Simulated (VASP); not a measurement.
# BeCr3 (Pm-3m) in VASP: reference runs

How does BeCr3 come out in PBE? The cell is run as given and disturbed.

Program: VASP 6.6.1. These are calculated values, not measurements. Logs are shortened: lines on timing, memory, paths and dates and some standing lists are left out, and cuts for length are marked.

### Step 1. Starting point

Symmetry: Pm-3m, No. 221, cubic system. Conventional cell: a = 3.511 Å, b = 3.511 Å, c = 3.511 Å, α = 90.00°, β = 90.00°, γ = 90.00°. Cr (site symmetry 4/mmm) is surrounded by 8 Cr at 2.48 Å and 4 Be at 2.48 Å. Around Be (site symmetry m-3m) lie 12 Cr at 2.48 Å.

The cell comes from a database or a generator and needn't be the stable form of this composition.

### Step 2. Single point, PBE, collinear spin, ferromagnetic start

Contents of INCAR:

```
SYSTEM = BeCr3
PREC = Accurate ; ENCUT = 520
EDIFF = 1E-7 ; ISMEAR = -1
SIGMA = 0.05 ; LREAL = .False.
LASPH = .True. ; NELM = 100
ALGO = Normal ; ISIF = 2
LWAVE = .False. ; LCHARG = .False.
ISPIN = 2 ; MAGMOM = 3 3 3 0
LORBIT = 11 ; LMAXMIX = 4
GGA = PE ; NBANDS = 31
```

Contents of KPOINTS:

```
Automatic mesh
0
Gamma
  8 8 8
  0 0 0
```

Contents of POSCAR:

```
BeCr3
1.0
    3.5112140000      0.0000000000      0.0000000000
    0.0000000000      3.5112140000      0.0000000000
    0.0000000000      0.0000000000      3.5112140000
Cr Be
3 1
Direct
    0.5000000000      0.5000000000      0.0000000000
    0.5000000000      0.0000000000      0.5000000000
    0.0000000000      0.5000000000      0.5000000000
    0.0000000000      0.0000000000      0.0000000000
```

Potentials or basis: VASP PAW PBE potentials, release 64 (Cr_pv, Be).

On the command line:

```bash
$ cat potpaw_PBE.64/Cr_pv/POTCAR potpaw_PBE.64/Be/POTCAR > POTCAR
$ mpirun -np 1 vasp_std > vasp.out
```

OUTCAR:

```text
SYSTEM = BeCr3
   PREC = Accurate
   ENCUT = 520
   EDIFF = 1E-7
   ISMEAR = -1
   LREAL = .False.
   LASPH = .True.
   NELM = 100
   ISIF = 2
   ISPIN = 2
   LORBIT = 11
   GGA = PE

 ion  position               nearest neighbor table
   1  0.500  0.500  0.000-   2 2.48   3 2.48   4 2.48   2 2.48   3 2.48   2 2.48   4 2.48   2 2.48
                             3 2.48   4 2.48   3 2.48   4 2.48
   2  0.500  0.000  0.500-   1 2.48   3 2.48   4 2.48   1 2.48   4 2.48   1 2.48   3 2.48   1 2.48
                             3 2.48   4 2.48   4 2.48   3 2.48
   3  0.000  0.500  0.500-   1 2.48   2 2.48   4 2.48   1 2.48   4 2.48   2 2.48   4 2.48   4 2.48
                             1 2.48   2 2.48   1 2.48   2 2.48
   4  0.000  0.000  0.000-   1 2.48   2 2.48   3 2.48   2 2.48   3 2.48   1 2.48   3 2.48   3 2.48
                             1 2.48   2 2.48   2 2.48   1 2.48

  LATTYP: Found a simple cubic cell.
 ALAT       =     3.5112140000

  Lattice vectors:

 A1 = (   3.5112140000,   0.0000000000,   0.0000000000)
 A2 = (   0.0000000000,   3.5112140000,   0.0000000000)
 A3 = (   0.0000000000,   0.0000000000,   3.5112140000)

Analysis of symmetry for initial positions (statically):
=====================================================================
 Subroutine PRICEL returns:
 Original cell was already a primitive cell.

 Routine SETGRP: Setting up the symmetry group for a
 simple cubic supercell.

 Subroutine GETGRP returns: Found 48 space group operations
 (whereof 48 operations were pure point group operations)
 out of a pool of 48 trial point group operations.

The static configuration has the point symmetry O_h .

Analysis of symmetry for dynamics (positions and initial velocities):
=====================================================================
 Subroutine PRICEL returns:
 Original cell was already a primitive cell.

 Routine SETGRP: Setting up the symmetry group for a
 simple cubic supercell.

 Subroutine GETGRP returns: Found 48 space group operations
 (whereof 48 operations were pure point group operations)
 out of a pool of 48 trial point group operations.

The dynamic configuration has the point symmetry O_h .

Analysis of structural, dynamic, and magnetic symmetry:
=====================================================================
 Subroutine PRICEL returns:
 Original cell was already a primitive cell.

 Routine SETGRP: Setting up the symmetry group for a
 simple cubic supercell.

 Subroutine GETGRP returns: Found 48 space group operations
 (whereof 48 operations were pure point group operations)
 out of a pool of 48 trial point group operations.

The overall configuration has the point symmetry O_h .

 Subroutine INISYM returns: Found 48 space group operations
 (whereof 48 operations are pure point group operations),
 and found     1 'primitive' translations

----------------------------------------------------------------------------------------

                                     Primitive cell

  volume of cell :      43.2884

  direct lattice vectors                    reciprocal lattice vectors
     3.511214000  0.000000000  0.000000000     0.284801781  0.000000000  0.000000000
     0.000000000  3.511214000  0.000000000     0.000000000  0.284801781  0.000000000
     0.000000000  0.000000000  3.511214000     0.000000000  0.000000000  0.284801781

  length of vectors
     3.511214000  3.511214000  3.511214000     0.284801781  0.284801781  0.284801781

  position of ions in fractional coordinates (direct lattice)
     0.500000000  0.500000000  0.000000000
     0.500000000  0.000000000  0.500000000
     0.000000000  0.500000000  0.500000000
     0.000000000  0.000000000  0.000000000

  ion indices of the primitive-cell ions
   primitive index   ion index
                 1           1
                 2           2
                 3           3
                 4           4

----------------------------------------------------------------------------------------

 KPOINTS: Automatic mesh

Automatic generation of k-mesh.
 Grid dimensions read from file:
 generate k-points for:    8    8    8

 Generating k-lattice:

  Cartesian coordinates                     Fractional coordinates (reciprocal lattice)
     0.035600223  0.000000000  0.000000000     0.125000000  0.000000000  0.000000000
     0.000000000  0.035600223  0.000000000     0.000000000  0.125000000  0.000000000
     0.000000000  0.000000000  0.035600223     0.000000000  0.000000000  0.125000000

  Length of vectors
     0.035600223  0.035600223  0.035600223

  Shift w.r.t. Gamma in fractional coordinates (k-lattice)
     0.000000000  0.000000000  0.000000000

 Subroutine IBZKPT returns following result:
 ===========================================

 Found     35 irreducible k-points:

 Following reciprocal coordinates:
            Coordinates               Weight
  0.000000  0.000000  0.000000      1.000000
  0.125000  0.000000  0.000000      6.000000
  0.250000  0.000000  0.000000      6.000000
  0.375000  0.000000  0.000000      6.000000
  0.500000  0.000000  0.000000      3.000000
  0.125000  0.125000  0.000000     12.000000
[... 16 lines left out ...]
  0.375000  0.375000  0.125000     24.000000
  0.500000  0.375000  0.125000     24.000000
 [... further k-points ...]
   k-points           NKPTS =     35   k-points in BZ     NKDIM =     35   number of bands    NBANDS=     31
   number of dos      NEDOS =    301   number of ions     NIONS =      4
   total plane-waves  NPLWV =  21952
   dimension x,y,z NGX =    28 NGY =   28 NGZ =   28
   dimension x,y,z NGXF=    56 NGYF=   56 NGZF=   56
   ions per type =               3   1
   NGX,Y,Z   is equivalent  to a cutoff of  13.26, 13.26, 13.26 a.u.
   NGXF,Y,Z  is equivalent  to a cutoff of  26.51, 26.51, 26.51 a.u.
 SYSTEM =  BeCr3
   PREC   = accura    normal or accurate (medium, high low for compatibility)
   ISTART =      0    job   : 0-new  1-cont  2-samecut
   ICHARG =      2    charge: 1-file 2-atom 10-const
   ISPIN  =      2    spin polarized calculation?
   LNONCOLLINEAR =      F non collinear calculations
   LSORBIT =      F    spin-orbit coupling
   LASPH  =      T    aspherical Exc in radial PAW
   ENCUT  =  520.0 eV  38.22 Ry    6.18 a.u.   6.53  6.53  6.53*2*pi/ulx,y,z
   NELM   =    100;   NELMIN=  2; NELMDL= -5     # of ELM steps
   EDIFF  = 0.1E-06   stopping-criterion for ELM
   LREAL  =      F    real-space projection
   EDIFFG = 0.1E-05   stopping-criterion for IOM
   NSW    =      0    number of steps for IOM
   IBRION =     -1    ionic relax: 0-MD 1-quasi-New 2-CG
   NFREE  =      0    steps in history (QN), initial steepest desc. (CG)
   ISIF   =      2    stress and relaxation
   ISYM   =      2    0-nonsym 1-usesym 2-fastsym
   POTIM  = 0.5000    time-step for ionic-motion
   TEBEG  =    0.0;   TEEND  =   0.0 temperature during run
   PSTRESS=    0.0 pullay stress
   NELECT =      38.0000    total number of electrons
   NUPDOWN=      -1.0000    fix difference up-down
   EMIN   =  10.00;   EMAX   =-10.00  energy-range for DOS
   EFERMI =   0.00;   METHOD = LEGACY
   ISMEAR =    -1;   SIGMA  =   0.05  broadening in eV -4-tet -1-fermi 0-gaus
   EFERMI_NEDOS =   21; number of points for ismear=-14 and -15
   IALGO  =     38    algorithm
   IMIX   =      4    mixing-type and parameters
     AMIX     =   0.40;   BMIX     =  1.00
     AMIX_MAG =   1.60;   BMIX_MAG =  1.00
  volume/ion in A,a.u.               =      10.82        73.03
  Fermi-wavevector in a.u.,A,eV,Ry     =   1.567516  2.962176 33.430975  2.457107
  Thomas-Fermi vector in A             =   2.669684
   LORBIT       =     11    0 simple, 1 ext, 2 COOP (PROOUT), +10 PAW based schemes
   GGA     = PE    functional components
   LHFCALC =     F    Hartree Fock is set to
   AEXX    =    0.0000 exact exchange contribution
   IVDW    =     0    specifies the selected vdW correction
   LEPSILON=     F    determine dielectric tensor
   LRPA    =     F    only Hartree local field effects (RPA)
 spin polarized calculation
  energy-cutoff  :      520.00
  volume of cell :       43.29
 maximum number of plane-waves:      1189
 NGX is ok and might be reduce to    28
   NGX = 13   NGY = 13   NGZ = 13

 number of electron      37.9999983 magnetization       0.0000656

 number of electron      37.9999983 magnetization      -0.0000018

 Free energy of the ion-electron system (eV)
  ---------------------------------------------------
  ext. energy  EPLUGINS =         0.00000000
  ---------------------------------------------------
  free energy    TOTEN  =       -31.84792140 eV

  energy without entropy =      -31.82367747  energy(sigma->0) =      -31.83579943

 E-fermi :   9.8655     XC(G=0): -12.9859

 val. band max:        9.8638034300   @ k =   0.3750   0.0000   0.0000
 cond. band min:       9.8780892161   @ k =   0.3750   0.0000   0.0000
 fundamental gap:      0.0142857861
 Fermi energy:         9.8655492630

 spin component 1

 k-point     1 :       0.0000    0.0000    0.0000
  band No.  band energies     occupation
      1     -33.4968      1.00000
      2     -33.4968      1.00000
      3     -33.4968      1.00000
      4     -33.0273      1.00000
      5     -33.0273      1.00000
      6     -33.0273      1.00000
[... 23 lines left out ...]
     30      17.1994      0.00000
     31      17.2018      0.00000

 k-point     2 :       0.1250    0.0000    0.0000
  band No.  band energies     occupation
      1     -33.4806      1.00000
      2     -33.4806      1.00000
      3     -33.4722      1.00000
      4     -33.0327      1.00000
      5     -33.0327      1.00000
      6     -33.0296      1.00000
[... 23 lines left out ...]
     30      17.1995      0.00000
     31      17.2020      0.00000

 k-point     3 :       0.2500    0.0000    0.0000
  band No.  band energies     occupation
      1     -33.4372      1.00000
      2     -33.4372      1.00000
      3     -33.4013      1.00000
      4     -33.0504      1.00000
      5     -33.0504      1.00000
      6     -33.0354      1.00000
[... 703 lines left out ...]
     30      17.2018      0.00000
     31      17.2380      0.00000

 k-point    24 :       0.5000    0.3750    0.1250
  band No.  band energies     occupation
      1     -33.5085      1.00000
      2     -33.4102      1.00000
      3     -33.2288      1.00000
      4     -33.2165      1.00000
      5     -33.0896      1.00000
      6     -32.9802      1.00000
[... 23 lines left out ...]
     30      17.2001      0.00000
     31      17.2022      0.00000

 [... further k-points ...]

 spin component 2

 k-point     1 :       0.0000    0.0000    0.0000
  band No.  band energies     occupation
      1     -33.4968      1.00000
      2     -33.4968      1.00000
      3     -33.4968      1.00000
      4     -33.0273      1.00000
      5     -33.0273      1.00000
      6     -33.0273      1.00000
[... 23 lines left out ...]
     30      17.1994      0.00000
     31      17.2018      0.00000

 k-point     2 :       0.1250    0.0000    0.0000
  band No.  band energies     occupation
      1     -33.4806      1.00000
      2     -33.4806      1.00000
      3     -33.4722      1.00000
      4     -33.0327      1.00000
      5     -33.0327      1.00000
      6     -33.0296      1.00000
[... 23 lines left out ...]
     30      17.1995      0.00000
     31      17.2020      0.00000

 k-point     3 :       0.2500    0.0000    0.0000
  band No.  band energies     occupation
      1     -33.4372      1.00000
      2     -33.4372      1.00000
      3     -33.4013      1.00000
      4     -33.0504      1.00000
      5     -33.0504      1.00000
      6     -33.0354      1.00000
[... 703 lines left out ...]
     30      17.2005      0.00000
     31      17.2454      0.00000

 k-point    24 :       0.5000    0.3750    0.1250
  band No.  band energies     occupation
      1     -33.5085      1.00000
      2     -33.4102      1.00000
      3     -33.2288      1.00000
      4     -33.2165      1.00000
      5     -33.0896      1.00000
      6     -32.9802      1.00000
[... 23 lines left out ...]
     30      17.2001      0.00000
     31      17.2022      0.00000

 [... further k-points ...]

------------------------ aborting loop because EDIFF is reached ----------------------------------------

  FORCE on cell =-STRESS in cart. coord.  units (eV):
  Direction    XX          YY          ZZ          XY          YZ          ZX
  --------------------------------------------------------------------------------------
  -------------------------------------------------------------------------------------
  Total       -0.2418392     -0.2418392     -0.2418392     -0.0000000     -0.0000000      0.0000000
  in kB       -8.9508745     -8.9508745     -8.9508745     -0.0000000     -0.0000000      0.0000000
  external PRESSURE =      -8.9508745 kB  Pullay stress =       0.0000000 kB

 VOLUME and BASIS-vectors are now :
 -----------------------------------------------------------------------------
  energy-cutoff  :      520.00
  volume of cell :       43.29
      direct lattice vectors                 reciprocal lattice vectors
     3.511214000  0.000000000  0.000000000     0.284801781  0.000000000  0.000000000
     0.000000000  3.511214000  0.000000000     0.000000000  0.284801781  0.000000000
     0.000000000  0.000000000  3.511214000     0.000000000  0.000000000  0.284801781

 POSITION                                       TOTAL-FORCE (eV/Angst)
 -----------------------------------------------------------------------------------
      1.75561      1.75561      0.00000         0.000000      0.000000      0.000000
      1.75561      0.00000      1.75561         0.000000      0.000000      0.000000
      0.00000      1.75561      1.75561         0.000000      0.000000      0.000000
      0.00000      0.00000      0.00000         0.000000      0.000000      0.000000
 -----------------------------------------------------------------------------------
    total drift:                                0.000000      0.000000      0.000000

  FREE ENERGIE OF THE ION-ELECTRON SYSTEM (eV)
  ---------------------------------------------------
  free  energy   TOTEN  =       -31.8479214027 eV

  energy  without entropy=      -31.8236774671  energy(sigma->0) =      -31.83579943

 total charge

# of ion       s       p       d       tot
------------------------------------------
    1        0.426   6.372   4.256  11.055
    2        0.426   6.372   4.256  11.055
    3        0.426   6.372   4.256  11.055
    4        0.444   0.727   0.000   1.171
--------------------------------------------------
tot          1.723  19.843  12.769  34.335

 magnetization (x)

# of ion       s       p       d       tot
------------------------------------------
    1        0.000   0.000  -0.000  -0.000
    2        0.000   0.000  -0.000  -0.000
    3        0.000   0.000  -0.000  -0.000
    4        0.000   0.000   0.000   0.000
--------------------------------------------------
tot          0.000   0.000  -0.000  -0.000
```

Run time: 62 s. Hardware: 1 thread of Intel Xeon Platinum 8488C (Sapphire Rapids), shared host; peak memory 0.21 GiB.

What came out:

* Free energy: -31.8479 eV
* Pressure: -0.9 GPa
* Band gap on the k mesh: none (metal or under the smearing width)
* Net moment: 0.00 μB per cell
* Valence electrons inside the program's atomic spheres: Cr 11.05; Be 1.17

Levels at points of the mesh, in eV from the Fermi level:
Spin up:
```csv
k point,band 17,band 18,band 19,band 20,band 21,band 22
"(0.00, 0.00, 0.00)",0.59,0.59,0.59,1.76,1.76,1.76
"(0.50, 0.00, 0.00)",-0.78,-0.78,-0.17,-0.10,0.39,0.71
"(0.50, 0.50, 0.00)",-1.71,-0.63,-0.63,0.32,0.32,0.36
"(0.50, 0.50, 0.50)",-0.83,-0.83,-0.83,0.49,0.49,0.49
```
Spin down:
```tsv
k point	band 17	band 18	band 19	band 20	band 21	band 22
(0.00, 0.00, 0.00)	0.59	0.59	0.59	1.76	1.76	1.76
(0.50, 0.00, 0.00)	-0.78	-0.78	-0.17	-0.10	0.39	0.71
(0.50, 0.50, 0.00)	-1.71	-0.63	-0.63	0.32	0.32	0.36
(0.50, 0.50, 0.50)	-0.83	-0.83	-0.83	0.49	0.49	0.49
```

Caveat: the starting moments collapsed, and a magnetic state may lie lower.

(Part 1 of 2 ends here.)
